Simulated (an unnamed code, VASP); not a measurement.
# BiBrO in two plane-wave programs

Wanted: the spread between two codes on one cell, functional and k mesh. The cell is taken from a series of runs on this material, whose earlier steps may have relaxed, scaled, displaced or heated it; both programs get it as it stands.

Calculated with the unnamed code; plane waves, with VASP 6.6.1 beside it; PBE.

## (1) The structure

The structure is tetragonal, space group P4/nmm (No. 129). Conventional cell: a = 3.949 Å, b = 3.949 Å, c = 9.291 Å, α = 90.00°, β = 90.00°, γ = 90.00°. Bi has 4 O at 2.44 Å and 4 Br at 3.32 Å nearest. Nearest to Br lie 4 Bi at 3.32 Å. Nearest to O lie 4 Bi at 2.44 Å. Farther neighbours and most contacts between anions are not listed.

## (2) VASP: single point, PBE

With cell and atoms fixed, the geometry can't cause a difference; cores, projectors, grids and the points listed under the comparison can.

Lines of VASP's logs that name or quote its potential files are left out.

INCAR reads:

```
SYSTEM = BiBrO
PREC = Accurate
ENCUT = 520
EDIFF = 1E-7
ISMEAR = -1
SIGMA = 0.02
LREAL = .FALSE.
LASPH = .TRUE.
NELM = 60
ALGO = Normal
ISIF = 2
LWAVE = .FALSE.
LCHARG = .FALSE.
GGA = PE
NBANDS = 68
```

POSCAR reads:

```
BiBrO
1.0
    3.9491422789      3.9491422789      0.0000000000
    3.9491422789     -3.9491422789      0.0000000000
    0.0000000000      0.0000000000     -9.2910060882
Bi Br O
4 4 4
Direct
    0.2500000000      0.7500000000      0.8460000000
    0.7500000000      0.2500000000      0.8460000000
    0.2500000000      0.2500000000      0.1540000000
    0.7500000000      0.7500000000      0.1540000000
    0.2500000000      0.7500000000      0.3470000000
    0.7500000000      0.2500000000      0.3470000000
    0.2500000000      0.2500000000      0.6530000000
    0.7500000000      0.7500000000      0.6530000000
    0.0000000000      0.0000000000      0.0000000000
    0.5000000000      0.5000000000      0.0000000000
    0.5000000000      0.0000000000      0.0000000000
    0.0000000000      0.5000000000      0.0000000000
```

KPOINTS reads:

```
Automatic mesh
0
G
  4 4 4
  0 0 0
```

Potentials, in the order of the species: Bi_d, Br and O (PBE family, release 64).

Command:

```sh
> mpirun -np 1 vasp_std > vasp.out
```

Numbers of over 12 decimals in the logs are rounded to 6 here.

The log of the run:

```text
[banner, memory and clock lines left out]
POSCAR found type information on POSCAR BiBrO
 POSCAR found :  3 types and      12 ions
 LDA part: xc-table for (Slater+PW92), standard interpolation
 POSCAR, INCAR and KPOINTS ok, starting setup
 FFT: planning ... GRIDC
 FFT: planning ... GRID_SOFT
 FFT: planning ... GRID
 WAVECAR not read
 entering main loop
N       E                     dE             d eps       ncg     rms          rms(c)
DAV:   1     0.133588778256E+04    0.13359E+04   -0.52840E+04  2448   0.175E+03
DAV:   2     0.166601589531E+03   -0.11693E+04   -0.11300E+04  2600   0.466E+02
DAV:   3    -0.486299970006E+02   -0.21523E+03   -0.20402E+03  2964   0.212E+02
DAV:   4    -0.638337820591E+02   -0.15204E+02   -0.14903E+02  2760   0.566E+01
DAV:   5    -0.644583528459E+02   -0.62457E+00   -0.62042E+00  3008   0.117E+01    0.180E+01
DAV:   6    -0.552799821790E+02    0.91784E+01   -0.36784E+01  3368   0.430E+01    0.952E+00
DAV:   7    -0.545115953221E+02    0.76839E+00   -0.59187E+00  2604   0.118E+01    0.429E+00
DAV:   8    -0.545285209539E+02   -0.16926E-01   -0.17758E+00  2700   0.463E+00    0.165E+00
DAV:   9    -0.545197764304E+02    0.87445E-02   -0.83189E-02  3128   0.183E+00    0.706E-01
DAV:  10    -0.545226576067E+02   -0.28812E-02   -0.33665E-02  2808   0.109E+00    0.176E-01
DAV:  11    -0.545231513223E+02   -0.49372E-03   -0.21227E-03  2952   0.206E-01    0.990E-02
DAV:  12    -0.545234017155E+02   -0.25039E-03   -0.10077E-03  2660   0.117E-01    0.420E-02
DAV:  13    -0.545233783334E+02    0.23382E-04   -0.10974E-04  3252   0.514E-02    0.805E-03
DAV:  14    -0.545233793871E+02   -0.10537E-05   -0.90051E-06  2552   0.148E-02    0.587E-03
DAV:  15    -0.545233789909E+02    0.39622E-06   -0.26969E-06  2416   0.668E-03    0.147E-03
DAV:  16    -0.545233790496E+02   -0.58777E-07   -0.26153E-07  2132   0.239E-03
   1 F= -.54523379E+02 E0= -.54523379E+02  d E =-.708655E-11
```

Parts of OUTCAR (step 2):

```text
 ion  position               nearest neighbor table
   1  0.250  0.750  0.846-   9 2.44  10 2.44  11 2.44  12 2.44   7 3.32   8 3.32   7 3.32   8 3.32

   2  0.750  0.250  0.846-   9 2.44  10 2.44  11 2.44  12 2.44   7 3.32   8 3.32   8 3.32   7 3.32

   3  0.250  0.250  0.154-   9 2.44  10 2.44  11 2.44  12 2.44   5 3.32   6 3.32   5 3.32   6 3.32

   4  0.750  0.750  0.154-   9 2.44  10 2.44  11 2.44  12 2.44   5 3.32   6 3.32   6 3.32   5 3.32

   5  0.250  0.750  0.347-   3 3.32   4 3.32   3 3.32   4 3.32
   6  0.750  0.250  0.347-   3 3.32   4 3.32   4 3.32   3 3.32
   7  0.250  0.250  0.653-   1 3.32   2 3.32   1 3.32   2 3.32
   8  0.750  0.750  0.653-   1 3.32   2 3.32   2 3.32   1 3.32
   9  0.000  0.000  0.000-   1 2.44   2 2.44   3 2.44   4 2.44
  10  0.500  0.500  0.000-   1 2.44   2 2.44   3 2.44   4 2.44
  11  0.500  0.000  0.000-   1 2.44   2 2.44   3 2.44   4 2.44
  12  0.000  0.500  0.000-   1 2.44   2 2.44   3 2.44   4 2.44

   2 primitive cells build up your supercell.

   2 primitive cells build up your supercell.

----------------------------------------------------------------------------------------

  volume of cell :     144.9000

  direct lattice vectors                    reciprocal lattice vectors
     0.000000000  3.949142279  0.000000000     0.000000000  0.253219542  0.000000000
     3.949142279  0.000000000  0.000000000     0.253219542  0.000000000  0.000000000
     0.000000000  0.000000000 -9.291006088     0.000000000  0.000000000 -0.107630970

 k-point    17 :       0.5000    0.2500    0.5000
  band No.  band energies     occupation
      1     -19.6315      2.00000
      2     -19.6315      2.00000
      3     -19.5939      2.00000
      4     -19.5939      2.00000
      5     -19.5670      2.00000
      6     -19.5670      2.00000
      7     -19.5649      2.00000
      8     -19.5649      2.00000
      9     -19.5635      2.00000
     10     -19.5635      2.00000
     11     -19.5628      2.00000
     12     -19.5628      2.00000
     13     -19.5349      2.00000
     14     -19.5349      2.00000
     15     -19.5307      2.00000
     16     -19.5307      2.00000
     17     -19.5286      2.00000
     18     -19.5286      2.00000
     19     -19.5215      2.00000
     20     -19.5215      2.00000
     21     -14.1711      2.00000
     22     -14.1711      2.00000
     23     -13.4545      2.00000
     24     -13.4545      2.00000
     25     -10.3688      2.00000
     26     -10.3688      2.00000
     27     -10.2691      2.00000
     28     -10.2691      2.00000
     29      -6.9289      2.00000
     30      -6.9289      2.00000
     31      -6.2555      2.00000
     32      -6.2555      2.00000
     33      -1.1720      2.00000
     34      -1.1720      2.00000
     35      -0.4064      2.00000
     36      -0.4064      2.00000
     37      -0.1480      2.00000
     38      -0.1480      2.00000
     39      -0.0792      2.00000
     40      -0.0792      2.00000
     41       0.4837      2.00000
     42       0.4837      2.00000
     43       1.3636      2.00000
     44       1.3636      2.00000
     45       1.5702      2.00000
     46       1.5702      2.00000
     47       1.6379      2.00000
     48       1.6379      2.00000
     49       1.9252      2.00000
     50       1.9252      2.00000
     51       2.0978      2.00000
     52       2.0978      2.00000
     53       2.3184      2.00000
     54       2.3184      2.00000
[...]
67       7.6716      0.00000
     68       7.6716      0.00000

 k-point    18 :       0.5000    0.5000    0.5000
  band No.  band energies     occupation
      1     -19.6152      2.00000
      2     -19.6152      2.00000
      3     -19.6152      2.00000
      4     -19.6152      2.00000
      5     -19.5664      2.00000
      6     -19.5664      2.00000
      7     -19.5664      2.00000
      8     -19.5664      2.00000
      9     -19.5655      2.00000
     10     -19.5655      2.00000
     11     -19.5655      2.00000
     12     -19.5655      2.00000
     13     -19.5266      2.00000
     14     -19.5266      2.00000
     15     -19.5266      2.00000
     16     -19.5266      2.00000
     17     -19.5264      2.00000
     18     -19.5264      2.00000
     19     -19.5264      2.00000
     20     -19.5264      2.00000
     21     -13.8322      2.00000
     22     -13.8322      2.00000
     23     -13.8322      2.00000
     24     -13.8322      2.00000
     25     -10.2993      2.00000
     26     -10.2993      2.00000
     27     -10.2993      2.00000
     28     -10.2993      2.00000
     29      -6.6253      2.00000
     30      -6.6253      2.00000
     31      -6.6253      2.00000
     32      -6.6253      2.00000
     33      -0.6026      2.00000
     34      -0.6026      2.00000
     35      -0.6026      2.00000
     36      -0.6026      2.00000
     37      -0.1292      2.00000
     38      -0.1292      2.00000
     39      -0.1292      2.00000
     40      -0.1292      2.00000
     41       0.3628      2.00000
     42       0.3628      2.00000
     43       0.3628      2.00000
     44       0.3628      2.00000
     45       1.7877      2.00000
     46       1.7877      2.00000
     47       1.7877      2.00000
     48       1.7877      2.00000
     49       2.2584      2.00000
     50       2.2584      2.00000
     51       2.2584      2.00000
     52       2.2584      2.00000
     53       2.3609      2.00000
     54       2.3609      2.00000
[...]
67       7.7062      0.00000
     68       7.7062      0.00000

------------------------ aborting loop because EDIFF is reached ----------------------------------------

  FORCE on cell =-STRESS in cart. coord.  units (eV):
  Direction    XX          YY          ZZ          XY          YZ          ZX
  --------------------------------------------------------------------------------------
  augment   531.38264   531.38264   529.52582     0.00000    -0.00000     0.00000
  -------------------------------------------------------------------------------------
  Total       -7.2896060     -7.2896060    -17.7352092      0.0000000      0.0000000      0.0000000
  in kB      -40.3010476    -40.3010476    -98.0502254      0.0000000      0.0000000      0.0000000
  external PRESSURE =     -59.5507735 kB  Pullay stress =       0.0000000 kB

 VOLUME and BASIS-vectors are now :
 -----------------------------------------------------------------------------
  energy-cutoff  :      520.00
  volume of cell :      289.80
      direct lattice vectors                 reciprocal lattice vectors
     3.949142279  3.949142279  0.000000000     0.126609771  0.126609771  0.000000000
     3.949142279 -3.949142279  0.000000000     0.126609771 -0.126609771  0.000000000
     0.000000000  0.000000000 -9.291006088     0.000000000  0.000000000 -0.107630970

 POSITION                                       TOTAL-FORCE (eV/Angst)
 -----------------------------------------------------------------------------------
      3.94914     -1.97457     -7.86019        -0.000000      0.000000     -1.842814
      3.94914      1.97457     -7.86019         0.000000     -0.000000     -1.842814
      1.97457      0.00000     -1.43081        -0.000000     -0.000000      1.842814
      5.92371      0.00000     -1.43081        -0.000000      0.000000      1.842814
      3.94914     -1.97457     -3.22398         0.000000      0.000000      0.682666
      3.94914      1.97457     -3.22398         0.000000      0.000000      0.682666
      1.97457      0.00000     -6.06703        -0.000000      0.000000     -0.682666
      5.92371      0.00000     -6.06703         0.000000     -0.000000     -0.682666
      0.00000      0.00000      0.00000         0.000000      0.000000      0.000000
      3.94914      0.00000      0.00000         0.000000      0.000000     -0.000000
      1.97457      1.97457      0.00000         0.000000      0.000000      0.000000
      1.97457     -1.97457      0.00000         0.000000      0.000000     -0.000000
 -----------------------------------------------------------------------------------
    total drift:                                0.000000     -0.000000      0.000000

  FREE ENERGIE OF THE ION-ELECTRON SYSTEM (eV)
  ---------------------------------------------------
  free  energy   TOTEN  =       -54.5233790496 eV

  energy  without entropy=      -54.5233790496  energy(sigma->0) =      -54.52337905
```

The run ends at a pressure of -5.96 GPa, with forces up to 1.8 eV/Å.

[end of part 1 of 2]

[Lines on the potential files, build, host, timing and source positions are cut from VASP's logs without a mark.]

[Logs are printed without paths, hosts, clocks, repeated set-up lines and the standing remarks that a program may print on its own settings, such as how far it seeks lower states.]

[Hosts, paths, dates, database ids (printed as entryN), source tags and the programs' standing remarks are cut or masked in the printed files.]

[VASP runs that did not converge can be left out without a line of their own.]
